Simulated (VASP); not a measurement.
# RbBi2 (Fd-3m) in VASP: notebook

The runs below take RbBi2 through single point, with PBEsol+D3(BJ), LDA.

Program: VASP 6.6.1. These are calculated values, not measurements. Logs are shortened: lines on timing, memory, paths and dates and some standing lists are left out, and cuts for length are marked.

## (1) The cell of the first run

The structure is cubic, space group Fd-3m (No. 227). The conventional cell has a = 9.369 Å, b = 9.369 Å, c = 9.369 Å, α = 90.00°, β = 90.00°, γ = 90.00°. Rb (site symmetry -43m) has 12 Bi at 3.88 Å and 4 Rb at 4.06 Å within 5.1 Å. Bi (site symmetry -3m) has 6 Bi at 3.31 Å and 6 Rb at 3.88 Å within 4.4 Å.

## (2) Single point, PBEsol+D3(BJ)

Contents of INCAR:

```
SYSTEM = RbBi2
ALGO     = Normal         ! electronic algorithm
EDIFF    = 1E-6           ! SCF threshold, eV
ENCUT    = 500            ! plane-wave cutoff, eV
GGA      = PS             ! functional
GGA_COMPAT= .FALSE.      
ISIF     = 2              ! what is computed and relaxed
ISMEAR   = -1             ! smearing method
IVDW     = 12             ! dispersion correction
LASPH    = .TRUE.         ! aspherical terms in the spheres
LCHARG   = .TRUE.         ! write CHGCAR
LELF     = .TRUE.         ! ELF
LREAL    = .FALSE.        ! projectors in reciprocal space
LVHAR    = .TRUE.       
LWAVE    = .FALSE.        ! write WAVECAR
NBANDS   = 48             ! bands
NELM     = 120            ! most SCF steps
PREC     = Accurate       ! precision mode
SIGMA    = 0.01           ! smearing width, eV
```

Contents of KPOINTS:

```
k-points
0
G
  5 5 5
  0 0 0
```

Contents of POSCAR:

```
RbBi2
1.0
    0.0000000000      4.6844702956      4.6844702956
    4.6844702956      0.0000000000      4.6844702956
    4.6844702956      4.6844702956      0.0000000000
Rb Bi
2 4
Direct
    0.5000000000      0.5000000000      0.5000000000
    0.7500000000      0.7500000000      0.7500000000
    0.6250000000      0.1250000000      0.1250000000
    0.1250000000      0.1250000000      0.1250000000
    0.1250000000      0.1250000000      0.6250000000
    0.1250000000      0.6250000000      0.1250000000
```

Potentials or basis: VASP PAW PBE potentials, release 64 (Rb_sv, Bi_d).

On the command line:

```console
$ cat potpaw_PBE.64/Rb_sv/POTCAR potpaw_PBE.64/Bi_d/POTCAR > POTCAR
$ mpirun -np 1 vasp_std > vasp.out
```

OUTCAR:

```text
SYSTEM = RbBi2
   EDIFF = 1E-6
   ENCUT = 500
   GGA = PS
   ISIF = 2
   ISMEAR = -1
   IVDW = 12
   LASPH = .TRUE.
   LREAL = .FALSE.
   NELM = 120
   PREC = Accurate
 IVDW          = 12

 ion  position               nearest neighbor table
   1  0.500  0.500  0.500-   3 3.88   5 3.88   6 3.88   4 3.88   4 3.88   4 3.88   3 3.88   6 3.88
                             6 3.88   3 3.88   5 3.88   5 3.88   2 4.06   2 4.06   2 4.06   2 4.06
   2  0.750  0.750  0.750-   3 3.88   5 3.88   6 3.88   4 3.88   4 3.88   4 3.88   3 3.88   3 3.88
                             5 3.88   6 3.88   5 3.88   6 3.88   1 4.06   1 4.06   1 4.06   1 4.06
   3  0.625  0.125  0.125-   4 3.31   5 3.31   6 3.31   4 3.31   5 3.31   6 3.31   1 3.88   2 3.88
                             2 3.88   1 3.88   2 3.88   1 3.88
   4  0.125  0.125  0.125-   3 3.31   5 3.31   6 3.31   5 3.31   6 3.31   3 3.31   1 3.88   2 3.88
                             1 3.88   2 3.88   1 3.88   2 3.88
   5  0.125  0.125  0.625-   4 3.31   3 3.31   4 3.31   6 3.31   6 3.31   3 3.31   1 3.88   2 3.88
                             1 3.88   2 3.88   1 3.88   2 3.88
   6  0.125  0.625  0.125-   4 3.31   5 3.31   3 3.31   4 3.31   5 3.31   3 3.31   1 3.88   2 3.88
                             1 3.88   2 3.88   1 3.88   2 3.88

  LATTYP: Found a face centered cubic cell.
 ALAT       =     9.3689405912

  Lattice vectors:

 A1 = (   0.0000000000,   4.6844702956,   4.6844702956)
 A2 = (   4.6844702956,   0.0000000000,   4.6844702956)
 A3 = (   4.6844702956,   4.6844702956,   0.0000000000)

Analysis of symmetry for initial positions (statically):
=====================================================================
 Subroutine PRICEL returns:
 Original cell was already a primitive cell.

 Routine SETGRP: Setting up the symmetry group for a
 face centered cubic supercell.

 Subroutine GETGRP returns: Found 48 space group operations
 (whereof 24 operations were pure point group operations)
 out of a pool of 48 trial point group operations.

The static configuration has the point symmetry T_d .
 The point group associated with its full space group is O_h .

Analysis of symmetry for dynamics (positions and initial velocities):
=====================================================================
 Subroutine PRICEL returns:
 Original cell was already a primitive cell.

 Routine SETGRP: Setting up the symmetry group for a
 face centered cubic supercell.

 Subroutine GETGRP returns: Found 48 space group operations
 (whereof 24 operations were pure point group operations)
 out of a pool of 48 trial point group operations.

The dynamic configuration has the point symmetry T_d .
 The point group associated with its full space group is O_h .

 Subroutine INISYM returns: Found 48 space group operations
 (whereof 24 operations are pure point group operations),
 and found     1 'primitive' translations

----------------------------------------------------------------------------------------

                                     Primitive cell

  volume of cell :     205.5945

  direct lattice vectors                    reciprocal lattice vectors
     0.000000000  4.684470296  4.684470296    -0.106735654  0.106735654  0.106735654
     4.684470296  0.000000000  4.684470296     0.106735654 -0.106735654  0.106735654
     4.684470296  4.684470296  0.000000000     0.106735654  0.106735654 -0.106735654

  length of vectors
     6.624841425  6.624841425  6.624841425     0.184871575  0.184871575  0.184871575

  position of ions in fractional coordinates (direct lattice)
     0.500000000  0.500000000  0.500000000
     0.750000000  0.750000000  0.750000000
     0.625000000  0.125000000  0.125000000
     0.125000000  0.125000000  0.125000000
     0.125000000  0.125000000  0.625000000
     0.125000000  0.625000000  0.125000000

  ion indices of the primitive-cell ions
   primitive index   ion index
                 1           1
                 2           2
                 3           3
                 4           4
                 5           5
                 6           6

----------------------------------------------------------------------------------------

 KPOINTS: k-points

Automatic generation of k-mesh.
 Grid dimensions read from file:
 generate k-points for:    5    5    5

 Generating k-lattice:

  Cartesian coordinates                     Fractional coordinates (reciprocal lattice)
    -0.021347131  0.021347131  0.021347131     0.200000000  0.000000000  0.000000000
     0.021347131 -0.021347131  0.021347131     0.000000000  0.200000000  0.000000000
     0.021347131  0.021347131 -0.021347131     0.000000000  0.000000000  0.200000000

  Length of vectors
     0.036974315  0.036974315  0.036974315

  Shift w.r.t. Gamma in fractional coordinates (k-lattice)
     0.000000000  0.000000000  0.000000000

 Subroutine IBZKPT returns following result:
 ===========================================

 Found     10 irreducible k-points:

 Following reciprocal coordinates:
            Coordinates               Weight
  0.000000  0.000000  0.000000      1.000000
  0.200000  0.000000  0.000000      8.000000
  0.400000  0.000000  0.000000      8.000000
  0.200000  0.200000  0.000000      6.000000
  0.400000  0.200000  0.000000     24.000000
 -0.400000  0.200000  0.000000     24.000000
 -0.200000  0.200000  0.000000     12.000000
  0.400000  0.400000  0.000000      6.000000
 -0.400000  0.400000  0.000000     12.000000
 -0.400000  0.400000  0.200000     24.000000
   k-points           NKPTS =     10   k-points in BZ     NKDIM =     10   number of bands    NBANDS=     48
   number of dos      NEDOS =    301   number of ions     NIONS =      6
   total plane-waves  NPLWV = 110592
   dimension x,y,z NGX =    48 NGY =   48 NGZ =   48
   dimension x,y,z NGXF=    96 NGYF=   96 NGZF=   96
   ions per type =               2   4
   NGX,Y,Z   is equivalent  to a cutoff of  12.05, 12.05, 12.05 a.u.
   NGXF,Y,Z  is equivalent  to a cutoff of  24.09, 24.09, 24.09 a.u.
 SYSTEM =  RbBi2
   PREC   = accura    normal or accurate (medium, high low for compatibility)
   ISTART =      0    job   : 0-new  1-cont  2-samecut
   ICHARG =      2    charge: 1-file 2-atom 10-const
   ISPIN  =      1    spin polarized calculation?
   LNONCOLLINEAR =      F non collinear calculations
   LSORBIT =      F    spin-orbit coupling
   LASPH  =      T    aspherical Exc in radial PAW
   ENCUT  =  500.0 eV  36.75 Ry    6.06 a.u.  12.08 12.08 12.08*2*pi/ulx,y,z
   NELM   =    120;   NELMIN=  2; NELMDL= -5     # of ELM steps
   EDIFF  = 0.1E-05   stopping-criterion for ELM
   LREAL  =      F    real-space projection
   EDIFFG = 0.1E-04   stopping-criterion for IOM
   NSW    =      0    number of steps for IOM
   IBRION =     -1    ionic relax: 0-MD 1-quasi-New 2-CG
   NFREE  =      0    steps in history (QN), initial steepest desc. (CG)
   ISIF   =      2    stress and relaxation
   ISYM   =      2    0-nonsym 1-usesym 2-fastsym
   POTIM  = 0.5000    time-step for ionic-motion
   TEBEG  =    0.0;   TEEND  =   0.0 temperature during run
   PSTRESS=    0.0 pullay stress
   NELECT =      78.0000    total number of electrons
   NUPDOWN=      -1.0000    fix difference up-down
   EMIN   =  10.00;   EMAX   =-10.00  energy-range for DOS
   EFERMI =   0.00;   METHOD = LEGACY
   ISMEAR =    -1;   SIGMA  =   0.01  broadening in eV -4-tet -1-fermi 0-gaus
   EFERMI_NEDOS =   21; number of points for ismear=-14 and -15
   IALGO  =     38    algorithm
   IMIX   =      4    mixing-type and parameters
     AMIX     =   0.40;   BMIX     =  1.00
     AMIX_MAG =   1.60;   BMIX_MAG =  1.00
  volume/ion in A,a.u.               =      34.27       231.24
  Fermi-wavevector in a.u.,A,eV,Ry     =   1.185139  2.239588 19.110116  1.404554
  Thomas-Fermi vector in A             =   2.321339
   LORBIT       =      0    0 simple, 1 ext, 2 COOP (PROOUT), +10 PAW based schemes
   GGA     = PS    functional components
   LHFCALC =     F    Hartree Fock is set to
   AEXX    =    0.0000 exact exchange contribution
   IVDW    =    12    specifies the selected vdW correction
   LEPSILON=     F    determine dielectric tensor
   LRPA    =     F    only Hartree local field effects (RPA)
 non-spin polarized calculation
  energy-cutoff  :      500.00
  volume of cell :      205.59
 maximum number of plane-waves:      5229
   NGX = 25   NGY = 25   NGZ = 25

 number of electron      78.0000037 magnetization

 Free energy of the ion-electron system (eV)
  ---------------------------------------------------
  ext. energy  EPLUGINS =         0.00000000
  ---------------------------------------------------
  free energy    TOTEN  =       -20.81170469 eV

  energy without entropy =      -20.80563629  energy(sigma->0) =      -20.80867049

 E-fermi :   5.2594     XC(G=0):  -9.3929

 val. band max:        5.2529800370   @ k =   0.4000   0.2000   0.0000
 cond. band min:       5.2701259866   @ k =   0.4000   0.0000   0.0000
 fundamental gap:      0.0171459496
 Fermi energy:         5.2594119236

 k-point     1 :       0.0000    0.0000    0.0000
  band No.  band energies     occupation
      1     -22.3444      2.00000
      2     -22.2952      2.00000
      3     -17.6750      2.00000
      4     -17.5835      2.00000
      5     -17.5835      2.00000
      6     -17.5835      2.00000
[... 40 lines left out ...]
     47       9.3671      0.00000
     48       9.3671      0.00000

 k-point     2 :       0.2000    0.0000    0.0000
  band No.  band energies     occupation
      1     -22.3409      2.00000
      2     -22.2986      2.00000
      3     -17.6586      2.00000
      4     -17.5764      2.00000
      5     -17.5764      2.00000
      6     -17.5762      2.00000
[... 40 lines left out ...]
     47       9.2209      0.00000
     48       9.2209      0.00000

 k-point     3 :       0.4000    0.0000    0.0000
  band No.  band energies     occupation
      1     -22.3335      2.00000
      2     -22.3059      2.00000
      3     -17.6340      2.00000
      4     -17.5726      2.00000
      5     -17.5726      2.00000
      6     -17.5424      2.00000
[... 346 lines left out ...]
     47       9.0564      0.00000
     48       9.4697      0.00000

 k-point    10 :      -0.4000    0.4000    0.2000
  band No.  band energies     occupation
      1     -22.3258      2.00000
      2     -22.3136      2.00000
      3     -17.5924      2.00000
      4     -17.5647      2.00000
      5     -17.5567      2.00000
      6     -17.5161      2.00000
[... 40 lines left out ...]
     47       9.0009      0.00000
     48       9.4893      0.00000

------------------------ aborting loop because EDIFF is reached ----------------------------------------

 Edisp (eV)   -2.50799

 E8    (eV) :    -1.8444

  FORCE on cell =-STRESS in cart. coord.  units (eV):
  Direction    XX          YY          ZZ          XY          YZ          ZX
  --------------------------------------------------------------------------------------
  -------------------------------------------------------------------------------------
  Total      -0.01578    -0.01578    -0.01578     0.00000     0.00000     0.00000
  in kB      -0.12300    -0.12300    -0.12300     0.00000     0.00000     0.00000
  external pressure =       -0.12 kB  Pullay stress =        0.00 kB

 VOLUME and BASIS-vectors are now :
 -----------------------------------------------------------------------------
  energy-cutoff  :      500.00
  volume of cell :      205.59
      direct lattice vectors                 reciprocal lattice vectors
     0.000000000  4.684470296  4.684470296    -0.106735654  0.106735654  0.106735654
     4.684470296  0.000000000  4.684470296     0.106735654 -0.106735654  0.106735654
     4.684470296  4.684470296  0.000000000     0.106735654  0.106735654 -0.106735654

 POSITION                                       TOTAL-FORCE (eV/Angst)
 -----------------------------------------------------------------------------------
      4.68447      4.68447      4.68447         0.000000      0.000000      0.000000
      7.02671      7.02671      7.02671        -0.000000     -0.000000     -0.000000
      1.17112      3.51335      3.51335        -0.000000     -0.000000     -0.000000
      1.17112      1.17112      1.17112        -0.000000     -0.000000     -0.000000
      3.51335      3.51335      1.17112        -0.000000     -0.000000     -0.000000
      3.51335      1.17112      3.51335        -0.000000     -0.000000     -0.000000
 -----------------------------------------------------------------------------------
    total drift:                                0.000000      0.000000      0.000000

  FREE ENERGIE OF THE ION-ELECTRON SYSTEM (eV)
  ---------------------------------------------------
  free  energy   TOTEN  =       -23.3196985597 eV

  energy  without entropy=      -23.3136301555  energy(sigma->0) =      -23.31666436
```

Run time: 54 s. Hardware: 1 thread of Intel Xeon 6975P-C (Granite Rapids), shared host; peak memory 0.35 GiB.

Results:

```
Free energy                : -23.3197 eV
Pressure                   : 0.0 GPa
Band gap on the k mesh     : zero (bands 39 and 40 overlap by 1.85 eV)
Dispersion energy per atom : -0.418 eV
```

Levels at points of the mesh, in eV from the Fermi level:
| k point | band 36 | band 37 | band 38 | band 39 | band 40 | band 41 |
| --- | --- | --- | --- | --- | --- | --- |
| (0.00, 0.00, 0.00) | -3.41 | -2.48 | -2.48 | 1.05 | 2.99 | 2.99 |

Caveat: the PAW data sets were made with another functional, which shifts forces and pressure a little; spin-orbit coupling is left out, which moves the levels of the heavy elements.

## (3) Single point, LDA

This run uses another cell than the first one, of 34.94 Å³/atom.

Contents of INCAR:

```
SYSTEM = RbBi2
  PREC = Accurate
  ENCUT = 500
  EDIFF = 1E-6
  ISMEAR = -1
  SIGMA = 0.01
  LREAL = .False.
  LASPH = .True.
  NELM = 120
  ALGO = Normal
  ISIF = 2
  LWAVE = .False.
  LCHARG = .False.
  GGA = CA
  NBANDS = 48
  GGA_COMPAT = .False.
```

Contents of KPOINTS:

```
regular mesh
0
Gamma
  5 5 5
  0 0 0
```

POSCAR, as its differences from that of step 2:

```diff
@@ -2,5 +2,5 @@
 1.0
-    0.0000000000      4.6844702956      4.6844702956
-    4.6844702956      0.0000000000      4.6844702956
-    4.6844702956      4.6844702956      0.0000000000
+    0.0000000000      4.7151888371      4.7151888371
+    4.7151888371      0.0000000000      4.7151888371
+    4.7151888371      4.7151888371      0.0000000000
 Rb Bi
```

Potentials or basis: VASP PAW LDA potentials, release 64 (Rb_sv, Bi_d).

On the command line:

```console
$ cat potpaw_LDA.64/Rb_sv/POTCAR potpaw_LDA.64/Bi_d/POTCAR > POTCAR
$ mpirun -np 1 vasp_std > vasp.out
```

It took 53 s on 1 thread of Intel Xeon 6975P-C (Granite Rapids), shared host; peak memory 0.3 GiB.

It converged, with:

- Free energy: -22.1790 eV
- Pressure: 0.1 GPa
- Band gap on the k mesh: zero (bands 39 and 40 overlap by 1.78 eV)

Levels at points of the mesh, in eV from the Fermi level:
```
           k point  band 36  band 37  band 38  band 39  band 40  band 41
(0.00, 0.00, 0.00)    -3.33    -2.42    -2.42     0.99     2.90     2.90
```

Caveat: spin-orbit coupling is left out, which moves the levels of the heavy elements.

The gap in the log of VASP goes by the Fermi energy; the results here count the filled bands.